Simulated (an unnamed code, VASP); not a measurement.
# HfO2: VASP beside the unnamed code

One calculation is typed for both programs; each brings its own data sets. How far apart do they land? The structure shown is the end of the unnamed-code relaxation below.

Method: plane waves, with VASP 6.6.1 beside it; PBEsol, in the unnamed code.

### 1. The structure

It takes space group I4/mmm (No. 139, tetragonal). Conventional cell: a = 3.592 Å, b = 3.592 Å, c = 4.843 Å, α = 90.00°, β = 90.00°, γ = 90.00°. Nearest to O lie 4 Hf at 2.17 Å. Nearest to Hf lie 8 O at 2.17 Å. Farther neighbours and most contacts between anions are not listed.

### 2. The unnamed code: relaxation, PBEsol

The unnamed code runs on its PAW soft_1 files.

This run makes the geometry at which the two programs are then compared.

Contents of input.yaml:

```yaml
crystal:
  lattice:
    - [0.0, 2.5350749139, 2.4213642744]
    - [2.5350749139, 0.0, 2.4213642744]
    - [2.5350749139, 2.5350749139, 0.0]
  atoms:
    - { symbol: O, position: [0.25, 0.25, 0.25] }
    - { symbol: O, position: [0.75, 0.75, 0.75] }
    - { symbol: Hf, position: [0.0, 0.0, 0.0] }
  conventional_axes: [[-1, 1, 1], [1, -1, 1], [1, 1, -1]]
kpoints:
  mp_grid: { grid: [8, 8, 8] }
hamiltonian:
  xc: pbesol
  pseudopotentials: { kind: paw, paw: { folder: soft_1 }, xc_functional: pbe }
scf:
  occupations: { method: fixed }
output:
  forces: true
  stress: true
  eigenvalues: true
relax:
  adjacent_minimum: "off"
  f_tol: 0.001
  max_steps: 60
  cell: { stress_tol: 0.01, fix: [c, angles] }
```

The run is started by

```console
$ dft run input.yaml --threads 4 --pin off --max-ram 10240MiB --backend cpu --events-out ev --progress --plain --runs-dir out
```

Numbers of over 12 decimals in the logs are rounded to 6 here.

What it wrote:

```text
Engine: dft, aarch64-unknown-linux-gnu
Pseudopotentials: kind: paw
Pseudopotential: O, paw, valence charge 6, recommended cutoff 420 eV (normal), soft_1/O.paw
Pseudopotential: Hf, paw, valence charge 26, recommended cutoff 420 eV (normal), soft_1/Hf.paw
Functional definition: PBEsol
  exchange = pbesol_x
  correlation = pbesol_c
Crystal: 3 atoms, lattice volume = 31.122 Å³
Basis set: ecut = 420 eV, 601 PW (Γ), exchange–correlation on 48×48×48 points (8 copies of the dense FFT grid, shifted against one another)
Bands: 23, of which v1, the nominal top of the filled ones, is band 19 counted from 1 (18 counted from 0)
Symmetry: 16 space group operations
Space group: I4/mmm (ITA 139), of the structure as read, at distance tolerance 3.1e-5 Å
k-points: 59 of 512
Non-local potential: O, projectors of the file, l = 0: 2, l = 1: 2, l = 2: 1
Non-local potential: Hf, projectors of the file, l = 0: 3, l = 1: 2, l = 2: 2, l = 3: 3
PAW form: soft (Blöchl's): semilocal exchange-correlation on the pseudo side does not see the compensation charge
PAW frozen core: O, regenerated for the run's functional, and the local potential with it (the file was generated under x = pbe(κ = 0.804, μ = 0.219515), c = pbe(β = 0.066725))
PAW frozen core: Hf, regenerated for the run's functional, and the local potential with it (the file was generated under x = pbe(κ = 0.804, μ = 0.219515), c = pbe(β = 0.066725))
PAW one-centre angular grid: O, 110 points (default); XC on 64 Gauss nodes
PAW one-centre angular grid: Hf, 590 points (default); XC on 64 Gauss nodes
Initial density: superposition of atomic densities (chi_scale 0.1, normalization cell, long waves kept (reshape's long-wave potential 0.00 eV rms))
Initial wavefunctions: pseudopotential atomic-orbital guess
Functional: x = pbesol(κ = 0.804, μ = 0.123457), c = pbesol(β = 0.046)
SCF iter   1: F=—  HF=-16726.354292 eV  |F-HF|=—  |Δ(HF+E_count)|=         —  Δρ=9.08e-2  dr2=1.91e0  ethr=3.10e-3  ⟨swp⟩=4.1  Hψ=4498  notcnv=0  defer=111
preconditioner: auto → none  [insulator: Δε(μ)=2.539 eV  Ē_g=19.430 eV  n_scr=14 (ndim 8)  ℏωp=39.9 eV  f_vac=0.000  ε∞_Penn≈5.2]
SCF iter   2: F=—  HF=-16725.834503 eV  |F-HF|=—  |Δ(HF+E_count)|=   5.20e-1  Δρ=3.61e-2  dr2=3.38e-1  ethr=3.10e-3  ⟨swp⟩=2.1  Hψ=3174  notcnv=0  defer=103
SCF iter   3: F=—  HF=-16725.775022 eV  |F-HF|=—  |Δ(HF+E_count)|=   5.95e-2  Δρ=2.62e-2  dr2=1.15e-1  ethr=8.89e-4  ⟨swp⟩=2.0  Hψ=2360  notcnv=0  defer=118
SCF iter   4: F=—  HF=-16725.755741 eV  |F-HF|=—  |Δ(HF+E_count)|=   1.93e-2  Δρ=5.69e-3  dr2=4.98e-3  ethr=3.03e-4  ⟨swp⟩=2.5  Hψ=2705  notcnv=0  defer=118
SCF iter   5: F=—  HF=-16725.758578 eV  |F-HF|=—  |Δ(HF+E_count)|=   2.84e-3  Δρ=2.66e-3  dr2=7.35e-4  ethr=1.31e-5  ⟨swp⟩=2.0  Hψ=2757  notcnv=0  defer=118
SCF iter   6: F=—  HF=-16725.758925 eV  |F-HF|=—  |Δ(HF+E_count)|=   3.47e-4  Δρ=2.16e-4  dr2=4.61e-6  ethr=1.93e-6  ⟨swp⟩=2.0  Hψ=2242  notcnv=0  defer=117
SCF iter   7: F=—  HF=-16725.758896 eV  |F-HF|=—  |Δ(HF+E_count)|=   2.89e-5  Δρ=1.53e-5  dr2=5.39e-8  ethr=2.63e-10  ⟨swp⟩=7.3  Hψ=8980  notcnv=0
SCF iter   8: F=-16725.758896 eV  HF=-16725.758896 eV  |F-HF|=2.73e-10  |Δ(HF+E_count)|=   8.19e-9  Δρ=1.90e-6  dr2=5.38e-10  ethr=1.42e-10  ⟨swp⟩=3.6  Hψ=6042  notcnv=0
SCF 1 converged in 8 iterations: F = -16725.758896 eV  dr2 = 5.38e-10
  greatest PAW one-centre occupation: 0.999 electrons in one spin orbital (limit 2), on the Hf atom at site 2 (counted from 0), in its partial waves of l = 3
relax step   1: F+E_penalty+E_count = -16725.75889574 eV  Δ(F+E_penalty+E_count) = +0.000e0 eV  max|allowed force component| = 9.396e-19 eV/Å  Δτ_max = 0.0000 Å  P = +8.764 GPa  Ω = 31.122 Å³  fix = [c, alpha, beta, gamma]  reactions: c +23.624 GPa  (8 SCF iters, dr2 threshold 1.00e-7 eV, accepted)
[...]
relax step   3: F+E_penalty+E_count = -16725.75889866 eV  Δ(F+E_penalty+E_count) = -1.559e-4 eV  max|allowed force component| = 7.228e-19 eV/Å  Δτ_max = 0.0000 Å  P = +7.685 GPa  Ω = 31.233 Å³  energy of the carried Pulay correction = -4.553e-4 eV  fix = [c, alpha, beta, gamma]  reactions: c +23.059 GPa  (3 SCF iters, dr2 threshold 3.00e-7 eV, accepted)
[...]
relax step   4: F+E_penalty+E_count = -16725.75938154 eV  Δ(F+E_penalty+E_count) = -4.829e-4 eV  max|allowed force component| = 4.337e-19 eV/Å  Δτ_max = 0.0000 Å  P = +7.715 GPa  Ω = 31.233 Å³  fix = [c, alpha, beta, gamma]  reactions: c +23.080 GPa  stress off target by 3.33e-2 GPa on what of the cell is left free  SCF on the basis re-selected at this cell (its energy is not comparable with the rows above)  (7 SCF iters)
[...]
relax step   5: F+E_penalty+E_count = -16725.75937037 eV  Δ(F+E_penalty+E_count) = +1.116e-5 eV  max|allowed force component| = 1.446e-18 eV/Å  Δτ_max = 0.0000 Å  P = +7.689 GPa  Ω = 31.236 Å³  energy of the carried Pulay correction = -1.145e-5 eV  fix = [c, alpha, beta, gamma]  reactions: c +23.066 GPa  (3 SCF iters, dr2 threshold 2.76e-9 eV, accepted)
[...]
relax step   6: F+E_penalty+E_count = -16725.75938117 eV  Δ(F+E_penalty+E_count) = -1.080e-5 eV  max|allowed force component| = 1.156e-18 eV/Å  Δτ_max = 0.0000 Å  P = +7.689 GPa  Ω = 31.236 Å³  fix = [c, alpha, beta, gamma]  reactions: c +23.066 GPa  stress off target by 9.99e-4 GPa on what of the cell is left free  SCF on the basis re-selected at this cell (its energy is not comparable with the rows above)  (5 SCF iters)
basis re-selected at this cell: Δ(F+E_penalty+E_count) = -1.080e-5 eV, ΔP = +0.000 GPa vs the last step (what re-selecting the basis moved, of the pressure what is left beyond the Pulay correction that the steps carried, after the strain that the cell walked since its last selection, with what the two solves' SCF thresholds leave and, on support functions, any second-order correction that the steps lacked; it is no m [...]
SCF converged after 5 iterations
Free energy (F): -16725.759381 eV
Harris-Foulkes:  -16725.759381 eV  (|F-HF|=0.00e0)
Internal energy: -16725.759381 eV  (E = F + TS)
E sigma→0 (E₀):  -16725.759381 eV
Fermi energy:    15.889216 eV
--- Per-component energies (eV) ---
  E_band       = 35.408681
  E_kinetic    = 745.297515
  E_local      = -6854.034012  (includes V_loc(G=0)·N_el)
  E_nonlocal   = 176.980533
  E_hartree    = 3278.969878
  E_xc         = -406.766583
  E_vxc        = -437.249371  (∫ρ·V_xc dr)
  E_paw        = -7893.541400  (= ΣΔE_a)
  E_vpaw       = -153.527448  (= ΣTr[D̂ρ^β])
  E_aug_tail   = 0.001680  (compensation charges beyond the density's cutoff)
  E_ewald      = -5773.988623
  E_core_change = 1.321632  (= ΣΔE_core)
  E_smearing   = -0.000000  (= −TS)
  E_closure    = -0.000000  (closes the sum)
  Σ components = -16725.759381   (vs F -16725.759381, Δ=0.00e0)
--- Forces (eV/Å), atoms counted from 1 ---
  atom   1  O      0.00000000     0.00000000     0.00000000
  atom   2  O      0.00000000     0.00000000     0.00000000
  atom   3  Hf    -0.00000000     0.00000000     0.00000000
  max |Σ_I F_I| component: 1.73e-18 eV/Å
--- Stress (GPa, compression-positive) ---
        0.000999       0.000000       0.000000
        0.000000       0.000999       0.000000
        0.000000       0.000000      23.066120
  P = ⅓ Tr σ = 7.6894 GPa (76.894 kbar)
--- Band table (eV; the first three rows and the last of 59) ---
  k-point 0: bands = [... 15 lower, 9.8210, 14.6514, 14.6514, 15.3206, 19.0823, 19.4873, 21.5659, 26.3917]
  k-point 1: bands = [... 15 lower, 10.2747, 14.2370, 14.3531, 14.9326, 19.4476, 19.7984, 22.1407, 25.6252]
  k-point 2: bands = [... 15 lower, 11.3462, 13.3871, 13.8528, 14.2327, 20.0475, 20.1970, 22.6805, 25.0592]
  k-point 58: bands = [... 15 lower, 11.8651, 13.6885, 13.6885, 15.8892, 19.2302, 21.1338, 22.9662, 24.1967]
--- Relaxed structure (4 steps of the walk, 4 accepted, 2 SCFs on fresh bases) ---
  F+E_penalty+E_count = -16725.75938117 eV   max|allowed force component| = 1.156e-18 eV/Å   (the final SCF, on the basis selected at the relaxed cell)
  cell:  # Å, volume = 31.2355 Å³
    - [0.0, 2.539682, 2.4213642744]
    - [2.539682, 0.0, 2.4213642744]
    - [2.539682, 2.539682, 0.0]
  atoms:
    - { symbol: O, position: [0.25, 0.25, 0.25] }
    - { symbol: O, position: [0.75, 0.75, 0.75] }
    - { symbol: Hf, position: [0, 0, 0] }
```

Wall time 3.5 s (4 threads of Arm Neoverse V2, shared host); peak memory 0.35 GiB.

### 3. VASP: single point, PBEsol, pair 1

The same cell, functional and mesh now go to VASP, with its own data sets.

Lines of VASP's logs that name or quote its potential files are left out.

Contents of INCAR:

```
SYSTEM = HfO2
PREC = Accurate
ENCUT = 600
EDIFF = 1E-06
NELM = 120
ISMEAR = 0
SIGMA = 0.01
LREAL = .FALSE.
ALGO = Normal
GGA = PS
NBANDS = 17
LASPH = .TRUE.
LORBIT = 11
LWAVE = .FALSE.
LCHARG = .FALSE.
ISIF = 2
GGA_COMPAT = .FALSE.
EFERMI = MIDGAP
KPAR = 2
```

Contents of POSCAR:

```
HfO2
1.0
    0.0000000000      2.5396819082      2.4213642744
    2.5396819082      0.0000000000      2.4213642744
    2.5396819082      2.5396819082      0.0000000000
O Hf
2 1
Direct
    0.2500000000      0.2500000000      0.2500000000
    0.7500000000      0.7500000000      0.7500000000
    0.0000000000      0.0000000000      0.0000000000
```

Contents of KPOINTS:

```
Automatic mesh
0
Gamma
8 8 8
0 0 0
```

The projector-augmented-wave data sets are O and Hf_pv (PBE family, release 64).

The run is started by

```console
$ mpirun -np 2 vasp_std
```

What it wrote:

```text
[banner, memory and clock lines left out]
running    2 mpi-ranks, on    1 nodes
 distrk:  each k-point on    1 cores,    2 groups
 distr:  one band on    1 cores,    1 groups

 POSCAR found type information on POSCAR O Hf
 POSCAR found :  2 types and       3 ions
|                                                                             |
|               ----> ADVICE to this user running VASP <----                  |
|                                                                             |
|     You enforced a specific xc type in the INCAR file but a different       |
|     [... a line on the potential file left out ...]
|     I HOPE YOU KNOW WHAT YOU ARE DOING!                                     |
|                                                                             |

 LDA part: xc-table for (Slater+PW92), standard interpolation
 POSCAR, INCAR and KPOINTS ok, starting setup
 FFT: planning ... GRIDC
 FFT: planning ... GRID_SOFT
 FFT: planning ... GRID
 WAVECAR not read
 entering main loop
       N       E                     dE             d eps       ncg     rms          rms(c)
DAV:   1     0.101305005818E+03    0.10131E+03   -0.13858E+04  2006   0.144E+03
DAV:   2    -0.328222189167E+02   -0.13413E+03   -0.13063E+03  2732   0.317E+02
DAV:   3    -0.367582523843E+02   -0.39360E+01   -0.39281E+01  2290   0.495E+01
DAV:   4    -0.367810966881E+02   -0.22844E-01   -0.22840E-01  2636   0.411E+00
DAV:   5    -0.367812384407E+02   -0.14175E-03   -0.14174E-03  2341   0.296E-01    0.536E+01
DAV:   6    -0.317203264727E+02    0.50609E+01   -0.20143E+01  2068   0.326E+01    0.449E+01
DAV:   7    -0.316071365233E+02    0.11319E+00   -0.67335E-01  2289   0.706E+00    0.294E+01
DAV:   8    -0.315784225536E+02    0.28714E-01   -0.19451E-01  2041   0.430E+00    0.756E+00
DAV:   9    -0.315643269406E+02    0.14096E-01   -0.44692E-02  2107   0.184E+00    0.243E+00
DAV:  10    -0.315641576895E+02    0.16925E-03   -0.29406E-03  2329   0.428E-01    0.826E-02
DAV:  11    -0.315641555730E+02    0.21166E-05   -0.14913E-04  2410   0.105E-01    0.141E-01
DAV:  12    -0.315641591586E+02   -0.35857E-05   -0.21185E-05  2249   0.342E-02    0.327E-02
DAV:  13    -0.315641596116E+02   -0.45293E-06   -0.67249E-07  1741   0.730E-03
   1 F= -.31564160E+02 E0= -.31564160E+02  d E =0.000000E+00
```

From OUTCAR (step 3):

```text
ion  position               nearest neighbor table
   1  0.250  0.250  0.250-   3 2.17   3 2.17   3 2.17   3 2.17
   2  0.750  0.750  0.750-   3 2.17   3 2.17   3 2.17   3 2.17
   3  0.000  0.000  0.000-   2 2.17   2 2.17   2 2.17   1 2.17   2 2.17   1 2.17   1 2.17   1 2.17

  LATTYP: Found a body centered tetragonal cell.
 ALAT       =     3.5916525987
 C/A-ratio  =     1.3483287751

 Subroutine GETGRP returns: Found 16 space group operations
 (whereof 16 operations were pure point group operations)

The static configuration has the point symmetry D_4h.

 Found     59 irreducible k-points:

   k-points           NKPTS =     59   k-points in BZ     NKDIM =     59   number of bands    NBANDS=     17

   dimension x,y,z NGX =    28 NGY =   28 NGZ =   30
   dimension x,y,z NGXF=    56 NGYF=   56 NGZF=   60

   ENCUT  =  600.0 eV  44.10 Ry    6.64 a.u.   7.01  7.01  7.17*2*pi/ulx,y,z

   NELECT =      22.0000    total number of electrons

 k-points in reciprocal lattice and weights: Automatic mesh
   0.00000000  0.00000000  0.00000000       0.002
   0.12500000  0.00000000  0.00000000       0.016
   0.25000000  0.00000000  0.00000000       0.016
   0.37500000  0.00000000  0.00000000       0.016
   0.50000000  0.00000000  0.00000000       0.008
   0.12500000  0.12500000  0.00000000       0.004
   0.25000000  0.12500000  0.00000000       0.016
   0.37500000  0.12500000  0.00000000       0.016
   0.50000000  0.12500000  0.00000000       0.016
[...]
-0.37500000  0.12500000  0.50000000       0.008
  -0.25000000  0.25000000  0.50000000       0.004

 average (electrostatic) potential at core
       1 -69.2438       2 -69.2438       3 -36.5190

 E-fermi :   6.4952

 k-point     1 :       0.0000    0.0000    0.0000
  band No.  band energies     occupation
    ...
      7      -1.1203      2.00000
      8      -1.1203      2.00000
      9       3.6539      2.00000
     10       3.6539      2.00000
     11       4.3359      2.00000
     12       8.0955      0.00000
     13       8.5009      0.00000
     14      10.6262      0.00000
     15      15.4056      0.00000
     16      15.4056      0.00000
    ...

 k-point     2 :       0.1250    0.0000    0.0000
  band No.  band energies     occupation
    ...
      7      -0.9710      2.00000
      8      -0.6888      2.00000
      9       3.2441      2.00000
     10       3.3607      2.00000
     11       3.9493      2.00000
     12       8.4618      0.00000
     13       8.8128      0.00000
     14      11.2046      0.00000
     15      14.6384      0.00000
     16      15.1106      0.00000
    ...

 k-point     3 :       0.2500    0.0000    0.0000
  band No.  band energies     occupation
    ...
      7      -0.5780      2.00000
      8       0.3513      2.00000
      9       2.4094      2.00000
     10       2.8663      2.00000
     11       3.2506      2.00000
     12       9.0647      0.00000
     13       9.2136      0.00000
     14      11.7293      0.00000
     15      14.0876      0.00000
     16      14.5966      0.00000
    ...

  Total       -0.8651390     -0.8651390      3.7217942      0.0000000      0.0000000      0.0000000
  in kB      -44.3759557    -44.3759557    190.9036162      0.0000000      0.0000000      0.0000000
  external PRESSURE =      34.0505683 kB  Pullay stress =       0.0000000 kB

  energy-cutoff  :      600.00
  volume of cell :       31.24
      direct lattice vectors                 reciprocal lattice vectors
     0.000000000  2.539681908  2.421364274    -0.196875049  0.196875049  0.206495159
     2.539681908  0.000000000  2.421364274     0.196875049 -0.196875049  0.206495159
     2.539681908  2.539681908  0.000000000     0.196875049  0.196875049 -0.206495159

 POSITION                                       TOTAL-FORCE (eV/Angst)
 -----------------------------------------------------------------------------------
      1.26984      1.26984      1.21068         0.000000      0.000000      0.000000
      3.80952      3.80952      3.63205         0.000000      0.000000     -0.000000
      0.00000      0.00000      0.00000         0.000000      0.000000     -0.000000
 -----------------------------------------------------------------------------------
    total drift:                                0.000000      0.000000      0.000000

  FREE ENERGIE OF THE ION-ELECTRON SYSTEM (eV)
  ---------------------------------------------------
  free  energy   TOTEN  =       -31.5641596116 eV

  energy  without entropy=      -31.5641596116  energy(sigma->0) =      -31.56415961

 total charge
# of ion       s       p       d       tot
------------------------------------------
    1        1.555   3.559   0.000   5.113
    2        1.555   3.559   0.000   5.113
    3        0.307   6.635   1.450   8.391
--------------------------------------------------
tot          3.416  13.752   1.450  18.618

[... 3 further parts left out ...]
```

Harder data sets than Hf_pv exist (the GW ones), and pressures, volumes and forces can shift noticeably with them.

### 4. Side by side

Known differences besides the potentials themselves: fixed occupations in the unnamed code, narrow Gaussian smearing in VASP; the data sets hold 38 valence electrons in the unnamed code (on its PAW soft_1 files) and 22 in VASP; the cutoff is 420 eV in the unnamed code and 600 eV in VASP; the unnamed code makes its cores anew for this functional, VASP keeps those of its PBE data sets; the unnamed code's pressure holds a Pulay correction, VASP's none. Total energies have different zeros and are not compared.

The two programs side by side:

| quantity | unnamed code | VASP | difference |
| --- | --- | --- | --- |
| pressure (GPa) | 7.69 | 3.41 | +4.28 |
| gap on the k mesh (eV) | 3.193 | 3.201 | -0.007 |

A gap on the mesh is an upper bound, since the band edges may lie between its points; neither run holds spin-orbit coupling, which can move the band edges of a compound of Hf.

### 5. Other set-ups

Further runs change the set-up of one program: the unnamed code's method, potentials or start, or VASP's data sets, cutoff or form of LDA. The table gives the unnamed code less VASP for each quantity, since a change that brings one quantity closer may part another.

```csv
run,pressure (GPa),gap on the k mesh (eV)
as above,4.3,-0.0075
VASP with the data sets O and Hf_sv,3.1,-0.010
```

### 6. The unnamed code: relaxation, PBEsol

This run makes the geometry at which the two programs are then compared. The cell compared in this pair holds 31.87 Å³, against 31.24 Å³ for the pair before.

The structure compared here is the end of the unnamed-code relaxation.

Changes to input.yaml since step 2:

```diff
@@ -2,5 +2,5 @@
   lattice:
-    - [0.0, 2.5350749139, 2.4213642744]
-    - [2.5350749139, 0.0, 2.4213642744]
-    - [2.5350749139, 2.5350749139, 0.0]
+    - [0.0, 2.5222544525, 2.4970319079]
+    - [2.5222544525, 0.0, 2.4970319079]
+    - [2.5222544525, 2.5222544525, 0.0]
   atoms:
```

The run is started by

```console
$ dft run input.yaml --threads 4 --pin off --max-ram 10240MiB --backend cpu --events-out ev --progress --plain --runs-dir out
```

What it wrote:

```text
[...]
Crystal: 3 atoms, lattice volume = 31.771 Å³
Basis set: ecut = 420 eV, 609 PW (Γ), exchange–correlation on 48×48×48 points (8 copies of the dense FFT grid, shifted against one another)
Bands: 23, of which v1, the nominal top of the filled ones, is band 19 counted from 1 (18 counted from 0)
Symmetry: 16 space group operations
[...]
k-points: 59 of 512
[...]
k-point 58: bands = [... 15 lower, 11.5272, 13.4174, 13.4174, 15.1867, 18.8028, 20.6338, 22.0069, 23.4690]
--- Relaxed structure (4 steps of the walk, 4 accepted, 2 SCFs on fresh bases) ---
[...]
cell:  # Å, volume = 31.8745 Å³
    - [0.0, 2.526357, 2.4970319079]
    - [2.526357, 0, 2.4970319079]
    - [2.526357, 2.526357, 0]
  atoms:
    - { symbol: O, position: [0.25, 0.25, 0.25] }
    - { symbol: O, position: [0.750000, 0.750000, 0.750000] }
    - { symbol: Hf, position: [0, 0, 0] }
[key lines of the parts left out:]
SCF converged after 6 iterations
Free energy (F): -16725.845159 eV
Fermi energy:    15.186704 eV
P = ⅓ Tr σ = 1.8323 GPa (18.323 kbar)
```

It took 3.5 s on 4 threads of Arm Neoverse V2, shared host; peak memory 0.35 GiB.

(Continued in part 2 of 2.)

[Lines on the potential files, build, host, timing and source positions are cut from VASP's logs without a mark.]

[Logs are printed without paths, hosts, clocks, repeated set-up lines and the standing remarks that a program may print on its own settings, such as how far it seeks lower states.]

[Hosts, paths, dates, database ids (printed as entryN), source tags and the programs' standing remarks are cut or masked in the printed files.]

[VASP runs that did not converge can be left out without a line of their own.]
